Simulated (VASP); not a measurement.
# YSb (Fm-3m) in VASP: elastic constants with LDA

Aim: the elastic constants of YSb with LDA.

All numbers are computed with VASP 6.6.1; they aren't measurements. Logs are shortened: lines on timing, memory, paths and dates and some standing lists are left out, and cuts for length are marked.

### 1 The cell of the first run

The structure is cubic, space group Fm-3m (No. 225). Conventional cell: a = 6.165 Å, b = 6.165 Å, c = 6.165 Å, α = 90.00°, β = 90.00°, γ = 90.00°. Within 4.1 Å of Y (site symmetry m-3m) lie 6 Sb at 3.08 Å. Within 4.1 Å of Sb (site symmetry m-3m) lie 6 Y at 3.08 Å.

### 2 Elastic constants, LDA

The input, INCAR:

```
SYSTEM = YSb
PREC = Accurate ; ENCUT = 600
EDIFF = 1E-8 ; ISMEAR = 1
SIGMA = 0.25 ; LREAL = .FALSE.
LASPH = .TRUE. ; NELM = 100
ALGO = Normal ; ISIF = 3
LWAVE = .FALSE. ; LCHARG = .TRUE.
IBRION = 6 ; NFREE = 2
POTIM = 0.015 ; NSW = 1
KPAR = 4
```

The input, KPOINTS:

```
Automatic mesh
0
G
  22 22 22
  0 0 0
```

The input, POSCAR:

```
YSb
1.0
    0.0000000000      3.0822500000      3.0822500000
    3.0822500000      0.0000000000      3.0822500000
    3.0822500000      3.0822500000      0.0000000000
Y Sb
1 1
Direct
    0.5000000000      0.5000000000      0.5000000000
    0.0000000000      0.0000000000      0.0000000000
```

Potentials or basis: VASP PAW LDA potentials, release 64 (Y_sv, Sb).

Launch:

```console
cat potpaw_LDA.64/Y_sv/POTCAR potpaw_LDA.64/Sb/POTCAR > POTCAR
mpirun -np 4 vasp_std > vasp.out
```

OUTCAR:

```text
SYSTEM = YSb
   PREC = Accurate
   ENCUT = 600
   EDIFF = 1E-8
   ISMEAR = 1
   LREAL = .FALSE.
   LASPH = .TRUE.
   NELM = 100
   ISIF = 3
   IBRION = 6
   NFREE = 2
   POTIM = 0.015
   NSW = 1

 ion  position               nearest neighbor table
   1  0.500  0.500  0.500-   2 3.08   2 3.08   2 3.08   2 3.08   2 3.08   2 3.08
   2  0.000  0.000  0.000-   1 3.08   1 3.08   1 3.08   1 3.08   1 3.08   1 3.08

  LATTYP: Found a face centered cubic cell.
 ALAT       =     6.1645000000

  Lattice vectors:

 A1 = (   0.0000000000,   3.0822500000,   3.0822500000)
 A2 = (   3.0822500000,   0.0000000000,   3.0822500000)
 A3 = (   3.0822500000,   3.0822500000,   0.0000000000)

Analysis of symmetry for initial positions (statically):
=====================================================================
 Subroutine PRICEL returns:
 Original cell was already a primitive cell.

 Routine SETGRP: Setting up the symmetry group for a
 face centered cubic supercell.

 Subroutine GETGRP returns: Found 48 space group operations
 (whereof 48 operations were pure point group operations)
 out of a pool of 48 trial point group operations.

The static configuration has the point symmetry O_h .

Analysis of symmetry for dynamics (positions and initial velocities):
=====================================================================
 Subroutine PRICEL returns:
 Original cell was already a primitive cell.

 Routine SETGRP: Setting up the symmetry group for a
 face centered cubic supercell.

 Subroutine GETGRP returns: Found 48 space group operations
 (whereof 48 operations were pure point group operations)
 out of a pool of 48 trial point group operations.

The dynamic configuration has the point symmetry O_h .

 Subroutine INISYM returns: Found 48 space group operations
 (whereof 48 operations are pure point group operations),
 and found     1 'primitive' translations

----------------------------------------------------------------------------------------

                                     Primitive cell

  volume of cell :      58.5644

  direct lattice vectors                    reciprocal lattice vectors
     0.000000000  3.082250000  3.082250000    -0.162219158  0.162219158  0.162219158
     3.082250000  0.000000000  3.082250000     0.162219158 -0.162219158  0.162219158
     3.082250000  3.082250000  0.000000000     0.162219158  0.162219158 -0.162219158

  length of vectors
     4.358959753  4.358959753  4.358959753     0.280971824  0.280971824  0.280971824

  position of ions in fractional coordinates (direct lattice)
     0.500000000  0.500000000  0.500000000
     0.000000000  0.000000000  0.000000000

  ion indices of the primitive-cell ions
   primitive index   ion index
                 1           1
                 2           2

----------------------------------------------------------------------------------------

 KPOINTS: Automatic mesh

Automatic generation of k-mesh.
 Grid dimensions read from file:
 generate k-points for:   22   22   22

 Generating k-lattice:

  Cartesian coordinates                     Fractional coordinates (reciprocal lattice)
    -0.007373598  0.007373598  0.007373598     0.045454545  0.000000000  0.000000000
     0.007373598 -0.007373598  0.007373598     0.000000000  0.045454545  0.000000000
[... 108 lines left out ...]

------------------------ aborting loop because EDIFF is reached ----------------------------------------

  FORCE on cell =-STRESS in cart. coord.  units (eV):
  Direction    XX          YY          ZZ          XY          YZ          ZX
  --------------------------------------------------------------------------------------
  -------------------------------------------------------------------------------------
  Total       -1.1293819     -1.1293819     -1.1293819      0.0000000     -0.0000000      0.0000000
  in kB      -30.8971078    -30.8971078    -30.8971078      0.0000000     -0.0000000      0.0000000
  external PRESSURE =     -30.8971078 kB  Pullay stress =       0.0000000 kB
[... 89 lines left out ...]
  FREE ENERGIE OF THE ION-ELECTRON SYSTEM (eV)
  ---------------------------------------------------
  free  energy   TOTEN  =       -14.2137913819 eV

  energy  without entropy=      -14.2143307023  energy(sigma->0) =      -14.21397116

[... ionic steps 4 to 14 ...]

--------------------------------------- Ionic step       15  -------------------------------------------

 number of electron      16.0000000 magnetization

------------------------ aborting loop because EDIFF is reached ----------------------------------------
[... 67 lines left out ...]
--------------------------------------- Ionic step       17  -------------------------------------------

 number of electron      16.0000000 magnetization

 Free energy of the ion-electron system (eV)
  ---------------------------------------------------
  ext. energy  EPLUGINS =         0.00000000
  ---------------------------------------------------
  free energy    TOTEN  =       -14.20246637 eV

  energy without entropy =      -14.20303250  energy(sigma->0) =      -14.20265508

 E-fermi :   5.0810     XC(G=0):  -9.9259

 val. band max:        5.0686619073   @ k =   0.0000  -0.0909   0.0455
 cond. band min:       5.0896075450   @ k =   0.0909   0.0455   0.1364
 fundamental gap:      0.0209456376
 Fermi energy:         5.0810191945

 k-point     1 :       0.0000    0.0000    0.0000
  band No.  band energies     occupation
      1     -37.5330      2.00000
      2     -17.6228      2.00000
      3     -17.6227      2.00000
      4     -17.6227      2.00000
      5      -4.8368      2.00000
      6       5.8294     -0.00019
      7       5.8294     -0.00019
      8       5.8325     -0.00018
      9       6.1151     -0.00000
     10       6.1217     -0.00000
     11       6.1217     -0.00000
     12       6.7649     -0.00000
[... 331 lines left out ...]
 k-point    24 :      -0.4545    0.0455    0.0000
  band No.  band energies     occupation
      1     -37.5275      2.00000
      2     -17.7304      2.00000
      3     -17.6291      2.00000
      4     -17.6273      2.00000
      5      -3.3692      2.00000
      6       0.9074      2.00000
      7       3.2699      2.00000
      8       3.2818      2.00000
      9       7.8088     -0.00000
     10       7.8493     -0.00000
     11       8.0624     -0.00000
     12       8.7432     -0.00000

 [... further k-points ...]
[... 5 lines left out ...]
  --------------------------------------------------------------------------------------
  -------------------------------------------------------------------------------------
  Total       -1.1232067     -1.1292970     -1.1292970      0.0000000      0.0000000      0.0000000
  in kB      -30.7281691    -30.8947846    -30.8947846      0.0000000      0.0000000      0.0000000
  external PRESSURE =     -30.8392461 kB  Pullay stress =       0.0000000 kB
[... 17 lines left out ...]
  FREE ENERGIE OF THE ION-ELECTRON SYSTEM (eV)
  ---------------------------------------------------
  free  energy   TOTEN  =       -14.2024663677 eV

  energy  without entropy=      -14.2030325008  energy(sigma->0) =      -14.20265508

 INTERNAL STRAIN TENSORS FROM STRAINED CELLS
 ============================================

 INTERNAL STRAIN TENSOR FOR ION    1 for displacements in x,y,z  (eV/Angst):
          X           Y           Z          XY          YZ          ZX
  --------------------------------------------------------------------------------
  x     0.00000     0.00000    -0.00000     0.00000    -0.00000     0.00000
  y     0.00000     0.00000     0.00000    -0.00000     0.00000     0.00000
  z    -0.00000    -0.00000     0.00000    -0.00000     0.00000     0.00000

 INTERNAL STRAIN TENSORS FROM DISPLACED ATOMS
 ============================================

 INTERNAL STRAIN TENSOR FOR ION    1 for displacements in x,y,z  (eV/Angst):
          X           Y           Z          XY          YZ          ZX
  --------------------------------------------------------------------------------
  x     0.00000     0.00000     0.00000     0.00000     0.00000     0.00000
  y     0.00000     0.00000     0.00000     0.00000     0.00000     0.00000
  z     0.00000     0.00000     0.00000     0.00000     0.00000     0.00000

 INTERNAL STRAIN TENSOR FOR ION    2 for displacements in x,y,z  (eV/Angst):
          X           Y           Z          XY          YZ          ZX
  --------------------------------------------------------------------------------
  x     0.00000     0.00000     0.00000     0.00000     0.00000     0.00000
  y     0.00000     0.00000     0.00000     0.00000     0.00000     0.00000
  z     0.00000     0.00000     0.00000     0.00000     0.00000     0.00000

 Eigenvectors and eigenvalues of the dynamical matrix
 ----------------------------------------------------

   1 f  =    4.725130 THz    29.688869 2PiTHz  157.613379 cm-1    19.541560 meV
             X         Y         Z           dx          dy          dz
      3.082250  3.082250  3.082250     0.760181    0.000000    0.000000
      0.000000  0.000000  0.000000    -0.649712    0.000000    0.000000
[... 21 lines left out ...]
   6 f/i=    0.000391 THz     0.002454 2PiTHz    0.013026 cm-1     0.001615 meV
             X         Y         Z           dx          dy          dz
      3.082250  3.082250  3.082250    -0.416171   -0.456445   -0.201457
      0.000000  0.000000  0.000000    -0.486932   -0.534053   -0.235711

--------------------------------------------------------------------------------------------------------

 ELASTIC MODULI CONTR FROM IONIC RELAXATION (kBar)
 Direction    XX          YY          ZZ          XY          YZ          ZX
 --------------------------------------------------------------------------------
 XX           0.0000      0.0000      0.0000      0.0000      0.0000      0.0000
 YY           0.0000      0.0000      0.0000      0.0000      0.0000      0.0000
 ZZ           0.0000      0.0000      0.0000      0.0000      0.0000      0.0000
 XY           0.0000      0.0000      0.0000      0.0000      0.0000      0.0000
 YZ           0.0000      0.0000      0.0000      0.0000      0.0000      0.0000
 ZX           0.0000      0.0000      0.0000      0.0000      0.0000      0.0000
 --------------------------------------------------------------------------------

 TOTAL ELASTIC MODULI (kBar)
 Direction    XX          YY          ZZ          XY          YZ          ZX
 --------------------------------------------------------------------------------
 XX        1433.8194    181.5993    181.5993      0.0000     -0.0000     -0.0000
 YY         181.5993   1433.8194    181.5993      0.0000      0.0000     -0.0000
 ZZ         181.5993    181.5993   1433.8194      0.0000      0.0000     -0.0000
 XY           0.0000      0.0000      0.0000    246.8583      0.0000     -0.0000
 YZ          -0.0000      0.0000      0.0000      0.0000    246.8583      0.0000
 ZX          -0.0000     -0.0000     -0.0000     -0.0000      0.0000    246.8583
 --------------------------------------------------------------------------------
```

Wall time 47 min (4 MPI ranks of AMD EPYC 9R45 (Zen 5), shared host); peak memory 4.1 GiB.

Results:

| Item | Value |
| --- | --- |
| Elastic constants C11, C12, C44 | 140, 15, 25 GPa |
| Voigt bulk modulus | 57 GPa |
| Highest phonon frequency at Γ | 158 cm⁻¹ |

Phonon frequencies in cm⁻¹ (negative: imaginary):
```csv
q point,frequencies
"(0.000, 0.000, 0.000)",0 0 0 158 158 158
```

Elastic tensor in Voigt notation (GPa, in the Cartesian axes of the cell as first typed):
```
140  15  15   0   0   0
 15 140  15   0   0   0
 15  15 140   0   0   0
  0   0   0  25   0   0
  0   0   0   0  25   0
  0   0   0   0   0  25
```

Clamped-ion elastic tensor (GPa):
```
140  15  15   0   0   0
 15 140  15   0   0   0
 15  15 140   0   0   0
  0   0   0  25   0   0
  0   0   0   0  25   0
  0   0   0   0   0  25
```

On the elastic constants: the cell is under a tension of 3.1 GPa (a pressure of −3.1 GPa), the mean of the first three numbers on OUTCAR's first "in kB" line. By convention, VASP's IBRION = 6 tables give the curvature of the energy in logarithmic strain, while the moduli and stability follow from the slopes of stress against strain. In a stressed cell the two differ by the pressure in the nine constants of the upper-left block (C11, C12, …, C33). So 3.1 GPa was taken from those nine, and the others, such as C44, are unchanged. That makes C11 140 GPa in place of 143, and the Voigt bulk modulus 57 GPa in place of 60. The table in the OUTCAR excerpt is as VASP printed it.

Caveat: the cell is under stress, which shifts elastic constants; spin-orbit coupling is left out, which moves the levels of the heavy elements.
